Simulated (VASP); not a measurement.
# Na2S: vacancies and antisites compared, part 4 of 14

Aim: formation energies of the vacancies and antisites of Na2S, in the two limits of its composition. The start is a cell from a database of measured crystal structures.

VASP 6.6.1, plane waves and PAW; the level of theory is named at each step.

So far. Step 2 (The host at zero pressure): The start already met the threshold, so nothing moved.

The database entry behind the starting cell differs from later determinations by our own check (about 0.15 % long), so it need not match the best structure at ambient conditions.

### Step 4. The supercell without the defect

Level of this step: PBE; plane waves and PAW (S, Na) (VASP).

System of this step: Na2S. It takes space group Fm-3m (No. 225, cubic). The conventional cell has a = 6.547 Å, b = 6.547 Å, c = 6.547 Å, α = 90.00°, β = 90.00°, γ = 90.00°. Nearest to S lie 8 Na at 2.83 Å. Nearest to Na lie 4 S at 2.83 Å. Farther neighbours and most contacts between anions are not listed.

The same cell, mesh and cutoff without the defect give the energy to subtract and, in a gapped host, the band edges to count from, so that most errors cancel.

File INCAR:

```
SYSTEM = Na2S
PREC = Normal
ENCUT = 300
EDIFF = 1E-05
NELM = 120
ISMEAR = 0
SIGMA = 0.05
LREAL = Auto
ALGO = Fast
GGA = PE
LORBIT = 11
LWAVE = .FALSE.
LCHARG = .FALSE.
NCORE = 8
```

File POSCAR:

```
Na2S
1.0
    0.0000000000      6.5470000000      6.5470000000
    6.5470000000      0.0000000000      6.5470000000
    9.8205000000      9.8205000000      0.0000000000
S Na
12 24
Direct
    0.0000000000      0.0000000000      0.0000000000
    0.0000000000      0.0000000000      0.3333333333
    0.0000000000      0.0000000000      0.6666666667
    0.0000000000      0.5000000000      0.0000000000
    0.0000000000      0.5000000000      0.3333333333
    0.0000000000      0.5000000000      0.6666666667
    0.5000000000      0.0000000000      0.0000000000
    0.5000000000      0.0000000000      0.3333333333
    0.5000000000      0.0000000000      0.6666666667
    0.5000000000      0.5000000000      0.0000000000
    0.5000000000      0.5000000000      0.3333333333
    0.5000000000      0.5000000000      0.6666666667
    0.3750000000      0.3750000000      0.2500000000
    0.3750000000      0.3750000000      0.5833333333
    0.3750000000      0.3750000000      0.9166666667
    0.3750000000      0.8750000000      0.2500000000
    0.3750000000      0.8750000000      0.5833333333
    0.3750000000      0.8750000000      0.9166666667
    0.8750000000      0.3750000000      0.2500000000
    0.8750000000      0.3750000000      0.5833333333
    0.8750000000      0.3750000000      0.9166666667
    0.8750000000      0.8750000000      0.2500000000
    0.8750000000      0.8750000000      0.5833333333
    0.8750000000      0.8750000000      0.9166666667
    0.1250000000      0.1250000000      0.0833333333
    0.1250000000      0.1250000000      0.4166666667
    0.1250000000      0.1250000000      0.7500000000
    0.1250000000      0.6250000000      0.0833333333
    0.1250000000      0.6250000000      0.4166666667
    0.1250000000      0.6250000000      0.7500000000
    0.6250000000      0.1250000000      0.0833333333
    0.6250000000      0.1250000000      0.4166666667
    0.6250000000      0.1250000000      0.7500000000
    0.6250000000      0.6250000000      0.0833333333
    0.6250000000      0.6250000000      0.4166666667
    0.6250000000      0.6250000000      0.7500000000
```

File KPOINTS:

```
Automatic mesh
0
Gamma
2 2 1
0 0 0
```

The projector-augmented-wave data sets are S and Na (PBE family, release 64).

Launch:

```bash
> mpirun -np 8 vasp_std
```

Output:

```text
[banner, memory and clock lines left out]
running    8 mpi-ranks, on    1 nodes
 distrk:  each k-point on    8 cores,    1 groups
 distr:  one band on    8 cores,    1 groups

 POSCAR found type information on POSCAR S Na
 POSCAR found :  2 types and      36 ions
 [... a notice as in an earlier step ...]

 LDA part: xc-table for (Slater+PW92), standard interpolation
|                                                                             |
|           W    W    AA    RRRRR   N    N  II  N    N   GGGG   !!!           |
|           W    W   A  A   R    R  NN   N  II  NN   N  G    G  !!!           |
|           W    W  A    A  R    R  N N  N  II  N N  N  G       !!!           |
|           W WW W  AAAAAA  RRRRR   N  N N  II  N  N N  G  GGG   !            |
|           WW  WW  A    A  R   R   N   NN  II  N   NN  G    G                |
|           W    W  A    A  R    R  N    N  II  N    N   GGGG   !!!           |
|                                                                             |
|     Your reciprocal lattice and k-lattice belong to different lattice       |
|     classes:                                                                |
|                                                                             |
|        The reciprocal lattice is body-centered orthorhombic,                |
|        whereas your k-lattice is base-centered monoclinic.                  |
|                                                                             |
|     Results are often still useful ...                                      |
|                                                                             |

 POSCAR, INCAR and KPOINTS ok, starting setup
 FFT: planning ... GRIDC
 FFT: planning ... GRID_SOFT
 FFT: planning ... GRID
 WAVECAR not read
 entering main loop
       N       E                     dE             d eps       ncg     rms          rms(c)
DAV:   1     0.409626520990E+03    0.40963E+03   -0.22719E+04   402   0.693E+02
DAV:   2    -0.538668087703E+02   -0.46349E+03   -0.44457E+03   555   0.164E+02
DAV:   3    -0.127294628858E+03   -0.73428E+02   -0.72810E+02   508   0.676E+01
DAV:   4    -0.130405434459E+03   -0.31108E+01   -0.31044E+01   468   0.176E+01
DAV:   5    -0.130539438185E+03   -0.13400E+00   -0.13393E+00   508   0.349E+00    0.132E+01
RMM:   6    -0.120597493744E+03    0.99419E+01   -0.19856E+01   428   0.903E+00    0.895E+00
RMM:   7    -0.120155392089E+03    0.44210E+00   -0.11785E+01   456   0.686E+00    0.744E+00
RMM:   8    -0.120638229043E+03   -0.48284E+00   -0.19890E+00   408   0.385E+00    0.504E+00
RMM:   9    -0.120245003913E+03    0.39323E+00   -0.62340E-01   462   0.173E+00    0.131E+00
RMM:  10    -0.120437906987E+03   -0.19290E+00   -0.12983E+00   558   0.232E+00    0.476E+00
RMM:  11    -0.120276049242E+03    0.16186E+00   -0.34962E-01   451   0.129E+00    0.155E+00
RMM:  12    -0.120275308340E+03    0.74090E-03   -0.11012E-01   498   0.837E-01    0.103E-01
RMM:  13    -0.120277977808E+03   -0.26695E-02   -0.31038E-02   547   0.418E-01    0.245E-01
RMM:  14    -0.120277969484E+03    0.83235E-05   -0.29075E-03   516   0.155E-01    0.259E-01
RMM:  15    -0.120277589609E+03    0.37987E-03   -0.18646E-03   493   0.100E-01    0.292E-02
RMM:  16    -0.120277636864E+03   -0.47255E-04   -0.41152E-04   526   0.536E-02    0.287E-02
RMM:  17    -0.120277624575E+03    0.12289E-04   -0.79691E-05   493   0.248E-02    0.392E-02
RMM:  18    -0.120277665222E+03   -0.40646E-04   -0.16865E-04   482   0.283E-02    0.685E-02
RMM:  19    -0.120277624248E+03    0.40974E-04   -0.62173E-05   469   0.189E-02    0.285E-02
RMM:  20    -0.120277629869E+03   -0.56209E-05   -0.14790E-04   483   0.250E-02    0.191E-02
RMM:  21    -0.120277630942E+03   -0.10731E-05   -0.96620E-06   290   0.102E-02
   1 F= -.12027763E+03 E0= -.12027763E+03  d E =-.201351E-11
```

Wall time 13 s (8 MPI ranks of AMD EPYC 7R43, shared host); peak memory 0.82 GiB; 99 s of CPU time.

OUTCAR, selected parts (step 4):

```text
  LATTYP: Found a face centered orthorhombic cell.
 ALAT       =     9.2588561929
 B/A-ratio  =     1.7320508076
 C/A-ratio  =     2.4494897428

 Subroutine GETGRP returns: Found  4 space group operations
 (whereof  4 operations were pure point group operations)

The static configuration has the point symmetry C_2h.

 Found      3 irreducible k-points:

   k-points           NKPTS =      3   k-points in BZ     NKDIM =      3   number of bands    NBANDS=     67

   dimension x,y,z NGX =    40 NGY =   40 NGZ =   60
   dimension x,y,z NGXF=    80 NGYF=   80 NGZF=  120

   ENCUT  =  300.0 eV  22.05 Ry    4.70 a.u.  13.08 13.08 19.61*2*pi/ulx,y,z

   NELECT =      96.0000    total number of electrons

 E-fermi :   0.6905

 k-point     1 :       0.0000    0.0000    0.0000
  band No.  band energies     occupation
    ...
     44       0.3461      2.00000
     45       0.3461      2.00000
     46       0.4501      2.00000
     47       0.4502      2.00000
     48       0.4506      2.00000
     49       2.9142      0.00000
     50       4.2818      0.00000
     51       4.7404      0.00000
     52       4.7404      0.00000
     53       4.7404      0.00000
    ...

 k-point     2 :       0.5000    0.0000    0.0000
  band No.  band energies     occupation
    ...
     44       0.2608      2.00000
     45       0.3796      2.00000
     46       0.3796      2.00000
     47       0.3801      2.00000
     48       0.3801      2.00000
     49       4.2682      0.00000
     50       4.2682      0.00000
     51       4.7130      0.00000
     52       4.7130      0.00000
     53       5.1918      0.00000
    ...

  Total       -1.2456512     -1.2456512     -1.5968276      0.2451474      0.0303094      0.0303094
  in kB       -2.3706026     -2.3706026     -3.0389275      0.4665408      0.0576820      0.0576820
  external PRESSURE =      -2.5933775 kB  Pullay stress =       0.0000000 kB

  energy-cutoff  :      300.00
  volume of cell :      841.88
      direct lattice vectors                 reciprocal lattice vectors
     0.000000000  6.547000000  6.547000000    -0.076370857  0.076370857  0.076370857
     6.547000000  0.000000000  6.547000000     0.076370857 -0.076370857  0.076370857
     9.820500000  9.820500000  0.000000000     0.050913905  0.050913905 -0.050913905

 POSITION                                       TOTAL-FORCE (eV/Angst)
 -----------------------------------------------------------------------------------
      0.00000      0.00000      0.00000         0.000000     -0.000000      0.000000
      3.27350      3.27350      0.00000         0.000000     -0.000000      0.000000
      6.54700      6.54700      0.00000         0.000000     -0.000000      0.000000
      3.27350      0.00000      3.27350         0.000000     -0.000000      0.000000
      6.54700      3.27350      3.27350         0.000000     -0.000000      0.000000
      9.82050      6.54700      3.27350         0.000000     -0.000000      0.000000
      0.00000      3.27350      3.27350         0.000000     -0.000000      0.000000
      3.27350      6.54700      3.27350         0.000000     -0.000000      0.000000
      6.54700      9.82050      3.27350         0.000000     -0.000000      0.000000
      3.27350      3.27350      6.54700         0.000000     -0.000000      0.000000
      6.54700      6.54700      6.54700         0.000000     -0.000000      0.000000
      9.82050      9.82050      6.54700         0.000000     -0.000000      0.000000
      4.91025      4.91025      4.91025         0.000185      0.000185      0.000753
      8.18375      8.18375      4.91025         0.000185      0.000185      0.000753
     11.45725     11.45725      4.91025         0.000185      0.000185      0.000753
      8.18375      4.91025      8.18375         0.000185      0.000185      0.000753
     11.45725      8.18375      8.18375         0.000185      0.000185      0.000753
     14.73075     11.45725      8.18375         0.000185      0.000185      0.000753
      4.91025      8.18375      8.18375         0.000185      0.000185      0.000753
      8.18375     11.45725      8.18375         0.000185      0.000185      0.000753
     11.45725     14.73075      8.18375         0.000185      0.000185      0.000753
      8.18375      8.18375     11.45725         0.000185      0.000185      0.000753
     11.45725     11.45725     11.45725         0.000185      0.000185      0.000753
     14.73075     14.73075     11.45725         0.000185      0.000185      0.000753
      1.63675      1.63675      1.63675        -0.000185     -0.000185     -0.000753
      4.91025      4.91025      1.63675        -0.000185     -0.000185     -0.000753
      8.18375      8.18375      1.63675        -0.000185     -0.000185     -0.000753
      4.91025      1.63675      4.91025        -0.000185     -0.000185     -0.000753
      8.18375      4.91025      4.91025        -0.000185     -0.000185     -0.000753
     11.45725      8.18375      4.91025        -0.000185     -0.000185     -0.000753
      1.63675      4.91025      4.91025        -0.000185     -0.000185     -0.000753
      4.91025      8.18375      4.91025        -0.000185     -0.000185     -0.000753
      8.18375     11.45725      4.91025        -0.000185     -0.000185     -0.000753
      4.91025      4.91025      8.18375        -0.000185     -0.000185     -0.000753
      8.18375      8.18375      8.18375        -0.000185     -0.000185     -0.000753
     11.45725     11.45725      8.18375        -0.000185     -0.000185     -0.000753
 -----------------------------------------------------------------------------------
    total drift:                                0.000000     -0.000000      0.000000

  FREE ENERGIE OF THE ION-ELECTRON SYSTEM (eV)
  ---------------------------------------------------
  free  energy   TOTEN  =      -120.2776309416 eV

  energy  without entropy=     -120.2776309416  energy(sigma->0) =     -120.27763094

 total charge
# of ion       s       p       d       tot
------------------------------------------
    1        1.309   2.436   0.000   3.745
    2        1.309   2.436   0.000   3.745
    3        1.309   2.436   0.000   3.745
    4        1.309   2.436   0.000   3.745
    5        1.309   2.436   0.000   3.745
    6        1.309   2.436   0.000   3.745
    7        1.309   2.436   0.000   3.745
    8        1.309   2.436   0.000   3.745
    9        1.309   2.436   0.000   3.745
   10        1.309   2.436   0.000   3.745
   11        1.309   2.436   0.000   3.745
   12        1.309   2.436   0.000   3.745
   13        0.065   0.045   0.000   0.110
   14        0.065   0.045   0.000   0.110
   15        0.065   0.045   0.000   0.110
   16        0.065   0.045   0.000   0.110
   17        0.065   0.045   0.000   0.110
   18        0.065   0.045   0.000   0.110
   19        0.065   0.045   0.000   0.110
   20        0.065   0.045   0.000   0.110
   21        0.065   0.045   0.000   0.110
   22        0.065   0.045   0.000   0.110
   23        0.065   0.045   0.000   0.110
   24        0.065   0.045   0.000   0.110
   25        0.065   0.045   0.000   0.110
   26        0.065   0.045   0.000   0.110
   27        0.065   0.045   0.000   0.110
   28        0.065   0.045   0.000   0.110
   29        0.065   0.045   0.000   0.110
   30        0.065   0.045   0.000   0.110
   31        0.065   0.045   0.000   0.110
   32        0.065   0.045   0.000   0.110
   33        0.065   0.045   0.000   0.110
   34        0.065   0.045   0.000   0.110
   35        0.065   0.045   0.000   0.110
   36        0.065   0.045   0.000   0.110
--------------------------------------------------
tot         17.275  30.319   0.000  47.593

[... 4 further parts left out ...]
```

A gap read on the k-mesh alone can miss the band edges.

Numbers from this step:

```yaml
electronic_cycles: 21
electrons: 96
free_energy_toten: -120.2776 eV
fermi_energy: 0.6905 eV
gap_on_the_k_mesh: 2.464 eV
```

No direct gap is given, since this cell folds other wave vectors onto the zone centre.

The perfect cell has a gap of 2.46 eV on this mesh, with its valence-band top at 0.451 eV, and charged states follow.

(Continued in part 5 of 14.)

[Lines on the potential files, build, host, timing and source positions are cut from VASP's logs without a mark.]

[Logs are printed without paths, hosts, clocks, repeated set-up lines and the standing remarks that a program may print on its own settings, such as how far it seeks lower states.]

[Hosts, paths, dates, database ids (printed as entryN), source tags and the programs' standing remarks are cut or masked in the printed files.]

[In band tables of VASP the shares of atoms and orbitals are scaled to a sum of 1 inside the atoms' spheres.]

[Runs that stopped without an error message from VASP are left out.]
